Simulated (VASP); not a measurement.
# CuW17S36 (a cell with a defect) in VASP: single point with PBE

Aim: the single point of CuW17S36 (a cell with a defect) with PBE.

All numbers are computed with VASP 6.6.1; they aren't measurements. Logs are shortened: lines on timing, memory, paths and dates and some standing lists are left out, and cuts for length are marked.

## 1. The cell of the first run

The cell holds a defect, 54 atoms: a = 9.381 Å, b = 9.381 Å, c = 12.165 Å, α = 90.00°, β = 90.00°, γ = 120.00°.

## 2. Single point, PBE

File INCAR:

```
PREC = Accurate
ENCUT = 520
EDIFF = 1E-6
ISMEAR = 0
SIGMA = 0.01
LREAL = Auto
LASPH = T
NELM = 120
ALGO = Normal
ISIF = 2
LWAVE = F
LCHARG = F
GGA = PE
NBANDS = 266
NELECT = 468.0
GGA_COMPAT = F
```

File KPOINTS:

```
Automatic mesh
0
Gamma
  1 1 1
  0.25 0.25 0.25
```

File POSCAR:

```
CuW17S36
1.0
    9.3812494600     -0.0000000900      0.0000000000
   -4.6906246600      8.1244004000      0.0000000000
    0.0000000000      0.0000000000     12.1647637100
W S Cu
17 36 1
Direct
    0.1111111100      0.2222222200      0.2500000000
    0.2222222200      0.1111111100      0.7500000000
    0.1111111100      0.5555555600      0.2500000000
    0.2222222200      0.4444444400      0.7500000000
    0.1111111100      0.8888888900      0.2500000000
    0.2222222200      0.7777777800      0.7500000000
    0.4444444400      0.2222222200      0.2500000000
    0.5555555600      0.1111111100      0.7500000000
    0.4444444400      0.5555555600      0.2500000000
    0.4444444400      0.8888888900      0.2500000000
    0.5555555600      0.7777777800      0.7500000000
    0.7777777800      0.2222222200      0.2500000000
    0.8888888900      0.1111111100      0.7500000000
    0.7777777800      0.5555555600      0.2500000000
    0.8888888900      0.4444444400      0.7500000000
    0.7777777800      0.8888888900      0.2500000000
    0.8888888900      0.7777777800      0.7500000000
    0.1111111100      0.2222222200      0.6215924400
    0.2222222200      0.1111111100      0.1215924400
    0.1111111100      0.2222222200      0.8784075600
    0.2222222200      0.1111111100      0.3784075600
    0.1111111100      0.5555555600      0.6215924400
    0.2222222200      0.4444444400      0.1215924400
    0.1111111100      0.5555555600      0.8784075600
    0.2222222200      0.4444444400      0.3784075600
    0.1111111100      0.8888888900      0.6215924400
    0.2222222200      0.7777777800      0.1215924400
    0.1111111100      0.8888888900      0.8784075600
    0.2222222200      0.7777777800      0.3784075600
    0.4444444400      0.2222222200      0.6215924400
    0.5555555600      0.1111111100      0.1215924400
    0.4444444400      0.2222222200      0.8784075600
    0.5555555600      0.1111111100      0.3784075600
    0.4444444400      0.5555555600      0.6215924400
    0.5555555600      0.4444444400      0.1215924400
    0.4444444400      0.5555555600      0.8784075600
    0.5555555600      0.4444444400      0.3784075600
    0.4444444400      0.8888888900      0.6215924400
    0.5555555600      0.7777777800      0.1215924400
    0.4444444400      0.8888888900      0.8784075600
    0.5555555600      0.7777777800      0.3784075600
    0.7777777800      0.2222222200      0.6215924400
    0.8888888900      0.1111111100      0.1215924400
    0.7777777800      0.2222222200      0.8784075600
    0.8888888900      0.1111111100      0.3784075600
    0.7777777800      0.5555555600      0.6215924400
    0.8888888900      0.4444444400      0.1215924400
    0.7777777800      0.5555555600      0.8784075600
    0.8888888900      0.4444444400      0.3784075600
    0.7777777800      0.8888888900      0.6215924400
    0.8888888900      0.7777777800      0.1215924400
    0.7777777800      0.8888888900      0.8784075600
    0.8888888900      0.7777777800      0.3784075600
    0.5555555600      0.4444444400      0.7500000000
```

Potentials or basis: VASP PAW PBE potentials, release 64 (W_sv, S, Cu).

On the command line:

```
$ cat potpaw_PBE.64/W_sv/POTCAR potpaw_PBE.64/S/POTCAR potpaw_PBE.64/Cu/POTCAR > POTCAR
$ mpirun -np 1 vasp_std > vasp.out
```

OUTCAR:

```text
PREC = Accurate
   ENCUT = 520
   EDIFF = 1E-6
   ISMEAR = 0
   LREAL = Auto
   LASPH = T
   NELM = 120
   ISIF = 2
   GGA = PE
   NELECT = 468.0

 ion  position               nearest neighbor table
   1  0.111  0.222  0.250-  43 2.39  45 2.39  23 2.39  25 2.39  19 2.39  21 2.39  16 3.13   7 3.13
                            12 3.13   5 3.13   9 3.13   3 3.13
   2  0.222  0.111  0.750-  30 2.39  32 2.39  26 2.39  28 2.39  18 2.39  20 2.39  17 3.13  13 3.13
                             4 3.13   6 3.13  54 3.13   8 3.13
   3  0.111  0.556  0.250-  47 2.39  49 2.39  27 2.39  29 2.39  23 2.39  25 2.39  10 3.13   9 3.13
                            14 3.13   5 3.13  12 3.13   1 3.13
   4  0.222  0.444  0.750-  34 2.39  36 2.39  18 2.39  20 2.39  22 2.39  24 2.39  13 3.13  15 3.13
                             2 3.13  11 3.13  54 3.13   6 3.13
   5  0.111  0.889  0.250-  51 2.39  53 2.39  19 2.39  21 2.39  27 2.39  29 2.39   7 3.13  14 3.13
                            10 3.13  16 3.13   3 3.13   1 3.13
   6  0.222  0.778  0.750-  38 2.39  40 2.39  22 2.39  24 2.39  26 2.39  28 2.39  17 3.13   2 3.13
                             8 3.13  15 3.13  11 3.13   4 3.13
   7  0.444  0.222  0.250-  19 2.39  21 2.39  35 2.39  37 2.39  31 2.39  33 2.39   5 3.13   1 3.13
                            10 3.13  14 3.13  12 3.13   9 3.13
   8  0.556  0.111  0.750-  42 2.39  44 2.39  38 2.39  40 2.39  30 2.39  32 2.39  15 3.13  13 3.13
                            54 3.13  11 3.13   6 3.13   2 3.13
   9  0.444  0.556  0.250-  23 2.39  25 2.39  39 2.39  41 2.39  35 2.39  37 2.39   3 3.13  10 3.13
[... 51 lines left out ...]
  52  0.778  0.889  0.878-  11 2.39  13 2.39  17 2.39
  53  0.889  0.778  0.378-   5 2.39  14 2.39  16 2.39
  54  0.556  0.444  0.750-  46 2.39  48 2.39  30 2.39  32 2.39  34 2.39  36 2.39  15 3.13   8 3.13
                             2 3.13  17 3.13   4 3.13  11 3.13

  LATTYP: Found a hexagonal cell.
 ALAT       =     9.3812494600
 C/A-ratio  =     1.2967103968

  Lattice vectors:

 A1 = (   9.3812494600,  -0.0000000900,   0.0000000000)
 A2 = (  -4.6906246600,   8.1244004000,   0.0000000000)
 A3 = (   0.0000000000,   0.0000000000,  12.1647637100)

Analysis of symmetry for initial positions (statically):
=====================================================================
 Subroutine PRICEL returns:
 Original cell was already a primitive cell.

 Routine SETGRP: Setting up the symmetry group for a
 hexagonal supercell.

 Subroutine GETGRP returns: Found 12 space group operations
 (whereof  2 operations were pure point group operations)
 out of a pool of 24 trial point group operations.

The static configuration has the point symmetry C_1h.
 The point group associated with its full space group is D_3h.

Analysis of symmetry for dynamics (positions and initial velocities):
=====================================================================
 Subroutine PRICEL returns:
 Original cell was already a primitive cell.

 Routine SETGRP: Setting up the symmetry group for a
 hexagonal supercell.

 Subroutine GETGRP returns: Found 12 space group operations
 (whereof  2 operations were pure point group operations)
 out of a pool of 24 trial point group operations.

The dynamic configuration has the point symmetry C_1h.
 The point group associated with its full space group is D_3h.

 Subroutine INISYM returns: Found 12 space group operations
 (whereof  2 operations are pure point group operations),
 and found     1 'primitive' translations

----------------------------------------------------------------------------------------

                                     Primitive cell

  volume of cell :     927.1621

  direct lattice vectors                    reciprocal lattice vectors
     9.381249460 -0.000000090  0.000000000     0.106595610  0.061543003  0.000000000
    -4.690624660  8.124400400  0.000000000     0.000000001  0.123086007  0.000000000
     0.000000000  0.000000000 12.164763710     0.000000000  0.000000000  0.082204638

  length of vectors
     9.381249460  9.381249467 12.164763710     0.123086007  0.123086007  0.082204638

  position of ions in fractional coordinates (direct lattice)
     0.111111110  0.222222220  0.250000000
     0.222222220  0.111111110  0.750000000
     0.111111110  0.555555560  0.250000000
     0.222222220  0.444444440  0.750000000
     0.111111110  0.888888890  0.250000000
     0.222222220  0.777777780  0.750000000
[... 46 lines left out ...]
     0.888888890  0.777777780  0.378407560
     0.555555560  0.444444440  0.750000000

  ion indices of the primitive-cell ions
   primitive index   ion index
                 1           1
                 2           2
                 3           3
                 4           4
                 5           5
                 6           6
[... 46 lines left out ...]
                53          53
                54          54

----------------------------------------------------------------------------------------

 KPOINTS: Automatic mesh

Automatic generation of k-mesh.
 Grid dimensions read from file:
 generate k-points for:    1    1    1

 Generating k-lattice:

  Cartesian coordinates                     Fractional coordinates (reciprocal lattice)
     0.106595610  0.061543003  0.000000000     1.000000000 -0.000000000  0.000000000
     0.000000001  0.123086007  0.000000000     0.000000000  1.000000000  0.000000000
     0.000000000  0.000000000  0.082204638     0.000000000  0.000000000  1.000000000

  Length of vectors
     0.123086007  0.123086007  0.082204638

  Shift w.r.t. Gamma in fractional coordinates (k-lattice)
     0.250000000  0.250000000  0.250000000

 Subroutine IBZKPT returns following result:
 ===========================================

 Found      1 irreducible k-points:

 Following reciprocal coordinates:
            Coordinates               Weight
  0.250000  0.250000  0.250000     12.000000
   k-points           NKPTS =      1   k-points in BZ     NKDIM =      1   number of bands    NBANDS=    266
   number of dos      NEDOS =    301   number of ions     NIONS =     54
   total plane-waves  NPLWV = 441000
   dimension x,y,z NGX =    70 NGY =   70 NGZ =   90
   dimension x,y,z NGXF=   140 NGYF=  140 NGZF=  180
   ions per type =              17  36   1
   NGX,Y,Z   is equivalent  to a cutoff of  12.40, 12.40, 12.30 a.u.
   NGXF,Y,Z  is equivalent  to a cutoff of  24.81, 24.81, 24.60 a.u.
 SYSTEM =  unknown system
   PREC   = accura    normal or accurate (medium, high low for compatibility)
   ISTART =      0    job   : 0-new  1-cont  2-samecut
   ICHARG =      2    charge: 1-file 2-atom 10-const
   ISPIN  =      1    spin polarized calculation?
   LNONCOLLINEAR =      F non collinear calculations
   LSORBIT =      F    spin-orbit coupling
   LASPH  =      T    aspherical Exc in radial PAW
   ENCUT  =  520.0 eV  38.22 Ry    6.18 a.u.  17.44 17.44 22.62*2*pi/ulx,y,z
   NELM   =    120;   NELMIN=  2; NELMDL= -5     # of ELM steps
   EDIFF  = 0.1E-05   stopping-criterion for ELM
   LREAL  =      T    real-space projection
   EDIFFG = 0.1E-04   stopping-criterion for IOM
   NSW    =      0    number of steps for IOM
   IBRION =     -1    ionic relax: 0-MD 1-quasi-New 2-CG
   NFREE  =      0    steps in history (QN), initial steepest desc. (CG)
   ISIF   =      2    stress and relaxation
   ISYM   =      2    0-nonsym 1-usesym 2-fastsym
   POTIM  = 0.5000    time-step for ionic-motion
   TEBEG  =    0.0;   TEEND  =   0.0 temperature during run
   PSTRESS=    0.0 pullay stress
   NELECT =     468.0000    total number of electrons
   NUPDOWN=      -1.0000    fix difference up-down
   EMIN   =  10.00;   EMAX   =-10.00  energy-range for DOS
   EFERMI =   0.00;   METHOD = LEGACY
   ISMEAR =     0;   SIGMA  =   0.01  broadening in eV -4-tet -1-fermi 0-gaus
   EFERMI_NEDOS =   21; number of points for ismear=-14 and -15
   IALGO  =     38    algorithm
   IMIX   =      4    mixing-type and parameters
     AMIX     =   0.40;   BMIX     =  1.00
     AMIX_MAG =   1.60;   BMIX_MAG =  1.00
  volume/ion in A,a.u.               =      17.17       115.87
  Fermi-wavevector in a.u.,A,eV,Ry     =   1.303482  2.463223 23.117171  1.699064
  Thomas-Fermi vector in A             =   2.434481
   LORBIT       =      0    0 simple, 1 ext, 2 COOP (PROOUT), +10 PAW based schemes
   GGA     = PE    functional components
   LHFCALC =     F    Hartree Fock is set to
   AEXX    =    0.0000 exact exchange contribution
   IVDW    =     0    specifies the selected vdW correction
   LEPSILON=     F    determine dielectric tensor
   LRPA    =     F    only Hartree local field effects (RPA)
 non-spin polarized calculation
 Gauss-broadening in eV      SIGMA  =   0.01
  energy-cutoff  :      520.00
  volume of cell :      927.16
 maximum number of plane-waves:     24957
 NGX is ok and might be reduce to    70
   NGX = 35   NGY = 35   NGZ = 45

 number of electron     467.9999976 magnetization

 Free energy of the ion-electron system (eV)
  ---------------------------------------------------
  ext. energy  EPLUGINS =         0.00000000
  ---------------------------------------------------
  free energy    TOTEN  =      -384.75636447 eV

  energy without entropy =     -384.75636447  energy(sigma->0) =     -384.75636447

 E-fermi :   8.4914     XC(G=0): -11.1439

 val. band max:        8.4323951002   @ k =   0.2500   0.2500   0.2500
 cond. band min:       8.5464338774   @ k =   0.2500   0.2500   0.2500
 fundamental gap:      0.1140387772
 Fermi energy:         8.4913637999

 k-point     1 :       0.2500    0.2500    0.2500
  band No.  band energies     occupation
      1     -67.2307      2.00000
      2     -67.2264      2.00000
      3     -67.2223      2.00000
      4     -67.2183      2.00000
      5     -67.2151      2.00000
      6     -67.2146      2.00000
[... 238 lines left out ...]
    245       9.5522      0.00000
    246       9.5878      0.00000
 [bands above 246 left out]

------------------------ aborting loop because EDIFF is reached ----------------------------------------

  FORCE on cell =-STRESS in cart. coord.  units (eV):
  Direction    XX          YY          ZZ          XY          YZ          ZX
  --------------------------------------------------------------------------------------
  -------------------------------------------------------------------------------------
  Total       89.4575691     89.4575692     88.8452331     -0.0000001     -0.0000000     -0.0000000
  in kB      154.5866538    154.5866539    153.5285099     -0.0000002     -0.0000000     -0.0000000
  external PRESSURE =     154.2339392 kB  Pullay stress =       0.0000000 kB

 VOLUME and BASIS-vectors are now :
 -----------------------------------------------------------------------------
  energy-cutoff  :      520.00
  volume of cell :      927.16
      direct lattice vectors                 reciprocal lattice vectors
     9.381249460 -0.000000090  0.000000000     0.106595610  0.061543003  0.000000000
    -4.690624660  8.124400400  0.000000000     0.000000001  0.123086007  0.000000000
     0.000000000  0.000000000 12.164763710     0.000000000  0.000000000  0.082204638

 POSITION                                       TOTAL-FORCE (eV/Angst)
 -----------------------------------------------------------------------------------
      0.00000      1.80542      3.04119        -0.012793     -0.007386      0.000000
      1.56354      0.90271      9.12357         0.245314     -0.353587     -0.000000
     -1.56354      4.51356      3.04119        -0.000000     -0.078636      0.000000
      0.00000      3.61084      9.12357        -0.183558      0.389242     -0.000000
     -3.12708      7.22169      3.04119        -0.068100      0.039318     -0.000000
     -1.56354      6.31898      9.12357        -0.000000     -0.000000      0.000000
[... 46 lines left out ...]
      4.69062      6.31898      4.60324         0.026372     -0.048593      0.749727
      3.12708      3.61084      9.12357        -0.000000     -0.000000      0.000000
 -----------------------------------------------------------------------------------
    total drift:                                0.002268     -0.001309     -0.000000

  FREE ENERGIE OF THE ION-ELECTRON SYSTEM (eV)
  ---------------------------------------------------
  free  energy   TOTEN  =      -384.7563644664 eV

  energy  without entropy=     -384.7563644664  energy(sigma->0) =     -384.75636447
```

Run time: 35 min. Hardware: 1 thread of Intel Xeon 8259CL, shared host; peak memory 0.96 GiB.

Results:

| Quantity | Value |
| --- | --- |
| Free energy | -384.7564 eV |
| Largest force | 0.806 eV/Å |

Forces on the atoms (eV/Å):
```
W   -0.013 -0.007  0.000
W    0.245 -0.354  0.000
W    0.000 -0.079  0.000
W   -0.184  0.389  0.000
W   -0.068  0.039  0.000
W    0.000  0.000  0.000
W    0.000 -0.053  0.000
W   -0.245 -0.354  0.000
W   -0.046  0.027  0.000
W    0.068  0.039  0.000
W   -0.429 -0.036  0.000
W    0.013 -0.007  0.000
W    0.000  0.000  0.000
W    0.046  0.027  0.000
W    0.184  0.389  0.000
W    0.000  0.015  0.000
W    0.429 -0.036  0.000
S    0.113  0.065 -0.538
S    0.055  0.001 -0.750
S    0.113  0.065  0.538
S    0.055  0.001  0.750
S    0.000 -0.048 -0.521
S    0.029  0.047 -0.750
S    0.000 -0.048  0.521
S    0.029  0.047  0.750
S   -0.041  0.024 -0.521
S    0.000  0.000 -0.780
S   -0.041  0.024  0.521
S    0.000  0.000  0.780
S    0.000 -0.642 -0.486
S   -0.055  0.001 -0.750
S    0.000 -0.642  0.486
S   -0.055  0.001  0.750
S   -0.556  0.321 -0.486
S    0.000  0.000 -0.687
S   -0.556  0.321  0.486
S    0.000  0.000  0.687
S    0.041  0.024 -0.521
S   -0.026 -0.049 -0.750
S    0.041  0.024  0.521
S   -0.026 -0.049  0.750
S   -0.113  0.065 -0.538
S    0.000  0.000 -0.713
S   -0.113  0.065  0.538
S    0.000  0.000  0.713
S    0.556  0.321 -0.486
S   -0.029  0.047 -0.750
S    0.556  0.321  0.486
S   -0.029  0.047  0.750
S    0.000 -0.131 -0.538
S    0.026 -0.049 -0.750
S    0.000 -0.131  0.538
S    0.026 -0.049  0.750
Cu   0.000  0.000  0.000
```

Caveat: the k points lie up to 0.77 Å⁻¹ apart; the cell carries a net charge on a neutralising background, which shifts energy and pressure; the cell is charged against a uniform background, so pressure and absolute levels hang on convention; spin-orbit coupling is left out, which moves the levels of the heavy elements.
